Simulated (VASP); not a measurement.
**Lattice of LaS across functionals and dispersion corrections**

Which functional gives the lattice of LaS as experiment finds it, and is a dearer one worth its cost? The levels: LDA, PBEsol, r2SCAN, r2SCAN + rVV10, optB88-vdW, BLYP + D3(BJ), SCAN and rev-vdW-DF2. LASPH is on for some levels and off for others; the table marks which. The start is a cell from a database of measured crystal structures.

Main program and level: VASP 6.6.1; LDA; plane waves and PAW (La, S), in the first sound run; inputs show where later runs differ.

Experimental background.

“Elastic constants and high-pressure structural transitions in lanthanum monochalcogenides from experiment and theory” (2007, arxiv:cond-mat/0701778) reports for LaS, NaCl type (B1), by synchrotron x-ray diffraction (LaS powder): lattice constant a (cubic lattice constant at ambient pressure) 5.852 Å.

Report form: the programs' logs are mostly left out.

### Step 1. Starting point

Before any relaxation, the start is as follows. It takes space group Fm-3m (No. 225, cubic). Conventional cell: a = 5.854 Å, b = 5.854 Å, c = 5.854 Å, α = 90.00°, β = 90.00°, γ = 90.00°. La has 6 S at 2.93 Å nearest. S has 6 La at 2.93 Å nearest. Farther neighbours and most contacts between anions are not listed.

As a file:

```xyz
2
Lattice="0.0000 2.9270 2.9270 2.9270 0.0000 2.9270 2.9270 2.9270 0.0000" Properties=species:S:1:pos:R:3 pbc="T T T"
La    0.0000    0.0000    0.0000
S     2.9270    2.9270    2.9270
```

### Step 2. Relaxation with LDA

Properties are meant for the cell that this level of theory prefers, so cell and atoms are relaxed first (ISIF = 3) until forces and stress are small; EDIFFG sets the threshold. LDA, the lowest rung, knows the local density alone.

The input, INCAR:

```
SYSTEM = LaS
PREC = Accurate
ENCUT = 520
EDIFF = 1E-06
NELM = 100
ISMEAR = -1
SIGMA = 0.05
LREAL = .FALSE.
ALGO = Normal
GGA = CA
NBANDS = 14
LORBIT = 11
LWAVE = .FALSE.
LCHARG = .FALSE.
KPAR = 2
IBRION = 2
NSW = 60
ISIF = 3
EDIFFG = -0.01
```

The input, POSCAR:

```
LaS
1.0
    0.0000000000      2.9270000000      2.9270000000
    2.9270000000      0.0000000000      2.9270000000
    2.9270000000      2.9270000000      0.0000000000
La S
1 1
Direct
    0.0000000000      0.0000000000      0.0000000000
    0.5000000000      0.5000000000      0.5000000000
```

The input, KPOINTS:

```
Automatic mesh
0
Gamma
8 8 8
0 0 0
```

Potentials, in the order of the species: La and S (PBE family, release 64).

Run with:

```sh
mpirun -np 2 vasp_std
```

Elapsed: 23 s, on 2 MPI ranks of Intel Xeon Platinum 8375C at 2.90GHz (Ice Lake), shared host; peak memory 0.33 GiB.

This run has no spin polarisation. Its electron count is odd, so without a moment it is a metal by construction. The k-mesh is coarse for a metal. The PAW data sets were made with PBE, though LDA sets exist; this is a small mismatch. The run keeps the 48 symmetry operations of its start, so it cannot find a distortion of lower symmetry.

Step by step:

```
step  energy less that of the first step (eV)  largest force (eV/Å)  pressure (GPa)  volume (Å³)
   1                                   0.0000                0.0000           -3.64        50.15
   2                                   0.0013                0.0000            4.35        46.13
   3                                  -0.0244                0.0000           -0.04        48.10
```

```
conventional cell, symmetrised  before  after  change
                         a (Å)   5.854  5.773  -1.4 %
                         b (Å)   5.854  5.773  -1.4 %
                         c (Å)   5.854  5.773  -1.4 %
              volume (Å³/atom)   25.08  24.05  -4.1 %
```

The relaxed structure:

```cif
data_structure
_symmetry_space_group_name_H-M 'P 1'
_symmetry_Int_Tables_number 1
_cell_length_a 4.0822
_cell_length_b 4.0822
_cell_length_c 4.0822
_cell_angle_alpha 60.000
_cell_angle_beta 60.000
_cell_angle_gamma 60.000
_cell_volume 48.10
loop_
_atom_site_label
_atom_site_type_symbol
_atom_site_fract_x
_atom_site_fract_y
_atom_site_fract_z
_atom_site_occupancy
La1 La 0.00000 0.00000 0.00000 1
S2 S 0.50000 0.50000 0.50000 1
```

This step gave:

| Quantity | Value |
| --- | --- |
| electrons | 17 |
| bands | 14 |
| irreducible k-points | 29 |
| symmetry operations | 48 |
| free energy (TOTEN) | -14.85 eV |
| energy at zero smearing | -14.85 eV |
| Fermi energy | 9.027 eV |
| pressure | -0.03594 GPa |
| metallic | yes |
| SCF cycles over all ionic steps | 31 |

It ends with forces that vanish by symmetry and a pressure of -0.04 GPa. The volume lies -4.1 % from that of the database's start, which holds the thermal and zero-point expansion of its experiment. LDA is known to overbind. The conventional cell has a = 5.773 Å.

### Step 3. Relaxation with PBEsol

This step: PBEsol; plane waves and PAW (La, S) (VASP 6.6.1).

PBEsol restores the gradient expansion of exchange and is tuned for the cells of solids.

Edit INCAR of step 2 so:

```diff
@@ -9,3 +9,3 @@
 ALGO = Normal
-GGA = CA
+GGA = PS
 NBANDS = 14
```

POSCAR is that of step 2.

KPOINTS is that of step 2.

Run with:

```sh
mpirun -np 2 vasp_std
```

Wall time 26 s (2 MPI ranks); peak memory 0.38 GiB.

The PAW data sets were made with PBE, which is usual practice but a small mismatch for other functionals.

Relaxation path:

```
step  energy less that of the first step (eV)  largest force (eV/Å)  pressure (GPa)  volume (Å³)
   1                                   0.0000                0.0000           -2.16        50.15
   2                                  -0.0006                0.0000            2.29        47.73
   3                                  -0.0087                0.0000           -0.01        48.90
```

```
conventional cell, symmetrised  before  after  change
                         a (Å)   5.854  5.805  -0.8 %
                         b (Å)   5.854  5.805  -0.8 %
                         c (Å)   5.854  5.805  -0.8 %
              volume (Å³/atom)   25.08  24.45  -2.5 %
```

Final coordinates:

```
La S
1.0
     0.00000    2.90241    2.90241
     2.90241    0.00000    2.90241
     2.90241    2.90241    0.00000
La S
1 1
Direct
  0.00000 0.00000 0.00000
  0.50000 0.50000 0.50000
```

This step gave:

```
free energy (TOTEN)             : -14.20 eV
energy at zero smearing         : -14.20 eV
Fermi energy                    : 9.002 eV
pressure                        : -0.01209 GPa
SCF cycles over all ionic steps : 35
```

It ends at 24.45 Å³/atom, -2.5 % from the start, with -0.01 GPa left. The conventional cell has a = 5.805 Å.

### Step 4. Relaxation with r2SCAN

This step: r2SCAN; plane waves and PAW (La, S) (VASP 6.6.1).

r2SCAN adds the kinetic-energy density, costs more than a GGA and is run with LASPH.

Edit INCAR of step 3 so:

```diff
@@ -9,3 +9,4 @@
 ALGO = Normal
-GGA = PS
+METAGGA = R2SCAN
+LASPH = .TRUE.
 NBANDS = 14
```

POSCAR is that of step 3.

KPOINTS is that of step 3.

Run with:

```sh
mpirun -np 2 vasp_std
```

Wall time 82 s (2 MPI ranks); peak memory 0.39 GiB.

Step by step:

```
step  energy less that of the first step (eV)  largest force (eV/Å)  pressure (GPa)  volume (Å³)
   1                                   0.0000                0.0000            1.33        50.15
   2                                  -0.0003                0.0000           -1.22        51.68
   3                                  -0.0032                0.0000            0.00        50.93
```

```
conventional cell, symmetrised  before  after  change
                         a (Å)   5.854  5.884  +0.5 %
                         b (Å)   5.854  5.884  +0.5 %
                         c (Å)   5.854  5.884  +0.5 %
              volume (Å³/atom)   25.08  25.47  +1.5 %
```

Final coordinates:

```xyz
2
Lattice="0.0000 2.9420 2.9420 2.9420 0.0000 2.9420 2.9420 2.9420 0.0000" Properties=species:S:1:pos:R:3 pbc="T T T"
La    0.0000    0.0000    0.0000
S     2.9420    2.9420    2.9420
```

It ends at 25.47 Å³/atom, +1.5 % from the start, with 0.00 GPa left. The conventional cell has a = 5.884 Å.

### Step 5. Relaxation with r2SCAN + rVV10

This step: r2SCAN with rVV10; plane waves and PAW (La, S) (VASP 6.6.1).

LUSE_VDW switches on a nonlocal correlation term for dispersion.

Edit INCAR of step 4 so:

```diff
@@ -10,2 +10,6 @@
 METAGGA = R2SCAN
+LUSE_VDW = .TRUE.
+IVDW_NL = 2
+BPARAM = 11.95
+CPARAM = 0.0093
 LASPH = .TRUE.
```

POSCAR is that of step 4.

KPOINTS is that of step 4.

Run with:

```sh
mpirun -np 2 vasp_std
```

It took 3.1 min on 2 MPI ranks; peak memory 0.64 GiB.

Step by step:

```
step  energy less that of the first step (eV)  largest force (eV/Å)  pressure (GPa)  volume (Å³)
   1                                   0.0000                0.0000            0.55        50.15
   2                                  -0.0001                0.0000           -0.52        50.78
   3                                  -0.0006                0.0000           -0.02        50.48
```

```
conventional cell, symmetrised  before  after  change
                         a (Å)   5.854  5.867  +0.2 %
                         b (Å)   5.854  5.867  +0.2 %
                         c (Å)   5.854  5.867  +0.2 %
              volume (Å³/atom)   25.08  25.24  +0.6 %
```

The relaxed structure:

```xyz
2
Lattice="0.0000 2.9333 2.9333 2.9333 0.0000 2.9333 2.9333 2.9333 0.0000" Properties=species:S:1:pos:R:3 pbc="T T T"
La    0.0000    0.0000    0.0000
S     2.9333    2.9333    2.9333
```

It ends at 25.24 Å³/atom, +0.6 % from the start, with -0.02 GPa left. The conventional cell has a = 5.867 Å. Against plain r2SCAN, the dispersion term moves a by -0.3 %.

### Step 6. Relaxation with optB88-vdW

This step: optB88-vdW; plane waves and PAW (La, S) (VASP 6.6.1).

optB88-vdW pairs nonlocal correlation with a B88-type exchange refitted to the binding of molecular dimers.

Edit INCAR of step 5 so:

```diff
@@ -9,7 +9,7 @@
 ALGO = Normal
-METAGGA = R2SCAN
+GGA = BO
+AGGAC = 0
 LUSE_VDW = .TRUE.
-IVDW_NL = 2
-BPARAM = 11.95
-CPARAM = 0.0093
+PARAM1 = 0.1833333333
+PARAM2 = 0.22
 LASPH = .TRUE.
```

POSCAR is that of step 5.

KPOINTS is that of step 5.

Run with:

```sh
mpirun -np 2 vasp_std
```

The job ended after 2.1 min (2 MPI ranks; peak memory 0.79 GiB).

It ends at 25.41 Å³/atom, +1.3 % from the start, with 0.00 GPa left. The conventional cell has a = 5.880 Å.

### Step 7. Relaxation with BLYP + D3(BJ)

This step: BLYP with D3(BJ); plane waves and PAW (La, S) (VASP 6.6.1).

BLYP comes from molecular chemistry and underbinds dense solids. A dispersion term adds the long-range attraction that semilocal functionals lack. D3 with Becke-Johnson damping keeps a finite attraction at short range.

Edit INCAR of step 6 so:

```diff
@@ -9,8 +9,12 @@
 ALGO = Normal
-GGA = BO
-AGGAC = 0
-LUSE_VDW = .TRUE.
-PARAM1 = 0.1833333333
-PARAM2 = 0.22
-LASPH = .TRUE.
+GGA = B5
+ALDAX = 1
+AGGAX = 1
+AGGAC = 1
+ALDAC = 0
+IVDW = 12
+VDW_S6 = 1
+VDW_S8 = 2.6996
+VDW_A1 = 0.4298
+VDW_A2 = 4.2359
 NBANDS = 14
```

POSCAR is that of step 6.

KPOINTS is that of step 6.

Run with:

```sh
mpirun -np 2 vasp_std
```

The job ended after 37 s (2 MPI ranks; peak memory 0.38 GiB).

It ends at 24.82 Å³/atom, -1.0 % from the start, with 0.00 GPa left. The conventional cell has a = 5.834 Å.

### Step 8. Relaxation with SCAN

This step: SCAN; plane waves and PAW (La, S) (VASP 6.6.1).

SCAN adds the kinetic-energy density; it is numerically more delicate than r2SCAN.

Edit INCAR of step 7 so:

```diff
@@ -9,12 +9,4 @@
 ALGO = Normal
-GGA = B5
-ALDAX = 1
-AGGAX = 1
-AGGAC = 1
-ALDAC = 0
-IVDW = 12
-VDW_S6 = 1
-VDW_S8 = 2.6996
-VDW_A1 = 0.4298
-VDW_A2 = 4.2359
+METAGGA = SCAN
+LASPH = .TRUE.
 NBANDS = 14
```

POSCAR is that of step 7.

KPOINTS is that of step 7.

Run with:

```sh
mpirun -np 2 vasp_std
```

Wall time 87 s (2 MPI ranks); peak memory 0.39 GiB; 2.9 min of CPU time.

It ends at 25.36 Å³/atom, +1.1 % from the start, with 0.03 GPa left. The conventional cell has a = 5.876 Å.

### Step 9. Relaxation with rev-vdW-DF2

This step: rev-vdW-DF2; plane waves and PAW (La, S) (VASP 6.6.1).

rev-vdW-DF2 revises the exchange of vdW-DF2 for solids.

Edit INCAR of step 8 so:

```diff
@@ -9,3 +9,8 @@
 ALGO = Normal
-METAGGA = SCAN
+GGA = MK
+AGGAC = 0
+LUSE_VDW = .TRUE.
+PARAM1 = 0.1234
+PARAM2 = 0.711357
+ZAB_VDW = -1.8867
 LASPH = .TRUE.
```

POSCAR is that of step 8.

KPOINTS is that of step 8.

Run with:

```sh
mpirun -np 2 vasp_std
```

Elapsed: 99 s, on 2 MPI ranks; peak memory 0.78 GiB.

It ends at 25.03 Å³/atom, -0.2 % from the start, with 0.02 GPa left. The conventional cell has a = 5.851 Å.

### Step 10. The cells as a table

This step: relaxed cells at several levels; plane waves and PAW (VASP 6.6.1).

No new run; the numbers come from the runs before.

Lengths are those of the conventional cell; cost is the wall time of each run, as given at its step, times its ranks, without the set-up around it; LASPH differs between rows, which moves results and costs too. Results by level, by row:

```
         level  volume (Å³/atom)  change from the start (%)  a (Å)  cost (core minutes)  LASPH
           LDA             24.05                       -4.1  5.773                0.767    off
        PBEsol             24.45                       -2.5  5.805                0.867    off
        r2SCAN             25.47                        1.5  5.884                 2.73     on
r2SCAN + rVV10             25.24                        0.6  5.867                 6.17     on
    optB88-vdW             25.41                        1.3   5.88                  4.3     on
 BLYP + D3(BJ)             24.82                         -1  5.834                 1.23    off
          SCAN             25.36                        1.1  5.876                  2.9     on
   rev-vdW-DF2             25.03                       -0.2  5.851                  3.3     on
```

### Step 11. Results

```json
{
 "volume, LDA": "24.05 Å³/atom",
 "volume, PBEsol": "24.45 Å³/atom",
 "volume, r2SCAN": "25.47 Å³/atom",
 "volume, r2SCAN + rVV10": "25.24 Å³/atom",
 "volume, optB88-vdW": "25.41 Å³/atom",
 "volume, BLYP + D3(BJ)": "24.82 Å³/atom",
 "volume, SCAN": "25.36 Å³/atom",
 "volume, rev-vdW-DF2": "25.03 Å³/atom"
}
```

For LaS the levels give volumes between 24.05 Å³/atom (LDA) and 25.47 Å³/atom (r2SCAN), a spread of 5.9 %, while the cost of the finished runs spans a factor of 8.0. Within 1 % of experiment on every length: PBEsol, r2SCAN, r2SCAN + rVV10, optB88-vdW, BLYP + D3(BJ), SCAN and rev-vdW-DF2. The nearest, rev-vdW-DF2, took 3.8 times the core time of PBEsol and lowers the largest miss from 0.81 to 0.03 %. Thermal and zero-point expansion, often some tenths of a per cent in length, bear on this order: with the measured lengths lowered by an assumed 0.4 % the nearest becomes BLYP + D3(BJ). The costs hold the number of ionic steps as well as the price of the functional. The closing table has room for seven levels; SCAN stands in the table of levels alone. Adding rVV10 to r2SCAN changes the volume by -0.9 % (a by -0.3 %). Within 0.02 Å all end in space group Fm-3m; the runs can't lower the symmetry of the start. The k-sampling is coarse for a metal, so the Fermi level, pressures and the shape of the cell carry errors. LASPH is on for some levels and off for others, so differences between them are not the functional's alone. Each is a single relaxation on the plane waves of the start cell, so larger changes of volume carry a basis-set error that was not tested here.

Calculation against experiment:

| quantity | measured | LDA | PBEsol | r2SCAN | r2SCAN + rVV10 | optB88-vdW | BLYP + D3(BJ) | rev-vdW-DF2 |
| --- | --- | --- | --- | --- | --- | --- | --- | --- |
| lattice constant a (Å) | 5.852 | 5.773 (-1.3 %) | 5.805 (-0.8 %) | 5.884 (+0.5 %) | 5.867 (+0.3 %) | 5.880 (+0.5 %) | 5.834 (-0.3 %) | 5.851 (-0.0 %) |

Measured values from arxiv:cond-mat/0701778 (2007).

**Verdict.** For the lattice constant a, of the levels listed nearest comes rev-vdW-DF2 (-0.0 %, good agreement) and farthest LDA (-1.3 %, fair agreement). The grades are ours: good and fair within 0.7 and 1.5 % for the lattice constant a. Zero-point motion and thermal expansion are not in the computed lattice constants.

[Lines on the potential files, build, host, timing and source positions are cut from VASP's logs without a mark.]

[Logs are printed without paths, hosts, clocks, repeated set-up lines and the standing remarks that a program may print on its own settings, such as how far it seeks lower states.]

[Hosts, paths, dates, database ids (printed as entryN), source tags and the programs' standing remarks are cut or masked in the printed files.]

[A measured line is paired with the nearest computed mode of its activity, which favours agreement.]

[In band tables of VASP the shares of atoms and orbitals are scaled to a sum of 1 inside the atoms' spheres.]
